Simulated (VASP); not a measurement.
# A VASP 6.6.1 single-point calculation on YOF

INCAR

```
LWAVE = .FALSE.
IBRION = -1
NBANDS = 33
LCHARG = .FALSE.
ENCUT = 520
LREAL = .FALSE.
PREC = Accurate
METAGGA = RSCAN
NSW = 0
LASPH = .TRUE.
EDIFF = 1E-6
ISMEAR = -1
ISIF = 2
SIGMA = 0.02
NELM = 83
```

KPOINTS

```
KPOINTS created by Atomic Simulation Environment
0
Gamma
6 6 6
0 0 0
```

POSCAR

```
Y  O  F
 1.0000000000000000
     3.8331251580199779    0.0000000000000000    0.0000000000000000
     0.0000000000000000    3.8331251580199779   -0.0000000000000000
    -0.0000000000000000   -0.0000000000000000    5.4501432249137070
 Y   O   F
   2   2   2
Cartesian
  1.9165625790099889 -0.0000000000000000  3.8768248780154915
 -0.0000000000000000  1.9165625790099889  1.5733183468982161
 -0.0000000000000000 -0.0000000000000000  2.7250716124568535
  1.9165625790099889  1.9165625790099889  2.7250716124568535
  1.9165625790099889  1.9165625790099889  0.0000000000000000
  0.0000000000000000  0.0000000000000000  0.0000000000000000
```

The recommended PBE PAW datasets give the neutral cell 48 valence electrons.

Command

```
mpirun -np 1 vasp_std
```

Q: How does this run end, and what does it give?

A: It converged. Results: gap between bands v and c on the k mesh 5.56 eV; least direct gap on the k mesh 5.78 eV; pressure -0.7 GPa. Band v is the last that the valence electrons fill when counted band by band, and c is the next.

OSZICAR

```
N       E                     dE             d eps       ncg     rms          rms(c)
DAV:   1     0.238834964495E+03    0.23883E+03   -0.26125E+04  2640   0.149E+03
DAV:   2    -0.111378477386E+03   -0.35021E+03   -0.33479E+03  3440   0.367E+02
DAV:   3    -0.132947184264E+03   -0.21569E+02   -0.21432E+02  4053   0.787E+01
DAV:   4    -0.133860324785E+03   -0.91314E+00   -0.91169E+00  3833   0.127E+01
DAV:   5    -0.133872399645E+03   -0.12075E-01   -0.12074E-01  3570   0.146E+00    0.466E+01
DAV:   6    -0.110942291735E+03    0.22930E+02   -0.18215E+01  3129   0.315E+01    0.369E+01
DAV:   7    -0.111345137811E+03   -0.40285E+00   -0.60178E+00  3194   0.130E+01    0.214E+01
DAV:   8    -0.111709042632E+03   -0.36390E+00   -0.45972E+00  2913   0.111E+01    0.629E+00
DAV:   9    -0.111289906285E+03    0.41914E+00   -0.17185E+00  3058   0.712E+00    0.672E-01
DAV:  10    -0.111291096419E+03   -0.11901E-02   -0.11214E-01  3324   0.190E+00    0.461E-01
DAV:  11    -0.111290856398E+03    0.24002E-03   -0.68668E-03  3262   0.491E-01    0.341E-01
DAV:  12    -0.111290794955E+03    0.61443E-04   -0.38204E-03  3007   0.423E-01    0.288E-01
DAV:  13    -0.111290246220E+03    0.54874E-03   -0.25678E-03  3075   0.291E-01    0.103E-01
DAV:  14    -0.111290110459E+03    0.13576E-03   -0.95587E-04  3248   0.179E-01    0.349E-02
DAV:  15    -0.111290109921E+03    0.53768E-06   -0.70262E-05  3174   0.483E-02    0.150E-02
DAV:  16    -0.111290106953E+03    0.29681E-05   -0.17130E-05  2784   0.225E-02    0.656E-03
DAV:  17    -0.111290106637E+03    0.31643E-06   -0.18880E-06  2133   0.867E-03
   1 F= -.11129011E+03 E0= -.11129011E+03  d E =-.244742E-10
```

On sound settings PBE gives a gap of 5.12 eV on its mesh and a pressure of 2.8 GPa for the intended cell.

The VASP run behind this (6 atoms in its input) took 5.5 min of wall time on one MPI rank of Intel Xeon Platinum 8488C. The host was shared, so the time is rough.
